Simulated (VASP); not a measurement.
SrZn2N2, 5 atoms in the cell. Symmetry: P-3m1, No. 164, trigonal system. Conventional cell: a = 3.573 Å, b = 3.573 Å, c = 6.279 Å, α = 90.00°, β = 90.00°, γ = 120.00°. Sr (site symmetry -3m) has 6 N at 2.69 Å as nearest neighbours. Around Zn (site symmetry 3m) lie 4 N at 2.15 to 2.23 Å. N (site symmetry 3m) has 4 Zn at 2.15 to 2.23 Å as nearest neighbours. The cell comes from a database or a generator and needn't be the stable form of this composition.

```yaml
Program: VASP 6.6.1
Task: single point
Functional: PBE
Potentials_or_basis: VASP PAW PBE potentials, release 64 (Sr_sv, Zn, N)
Cutoff: 520 eV
k_mesh: 6 × 6 × 3
Occupations: gaussian, width 0.01 eV
Spin: no spin polarisation
Dipole_correction: no
Further_INCAR_settings: ALGO = Normal; EDIFF = 1e-06; NBANDS = 30
```

Potentials or basis: VASP PAW PBE potentials, release 64 (Sr_sv, Zn, N).

Command:

```sh
$ cat potpaw_PBE.64/Sr_sv/POTCAR potpaw_PBE.64/Zn/POTCAR potpaw_PBE.64/N/POTCAR > POTCAR
$ mpirun -np 1 vasp_std > vasp.out
```

Hardware: 1 thread of Intel(R) Xeon(R) Platinum 8175M CPU @ 2.50GHz (Skylake/Cascade Lake) (shared host).

Question: Estimate the wall time of this run.

Answer: It took 44 s on 1 thread of Intel(R) Xeon(R) Platinum 8175M CPU @ 2.50GHz (Skylake/Cascade Lake) (shared host), peak memory 0.2 GiB. Counts: scf iterations 14, k points 17.
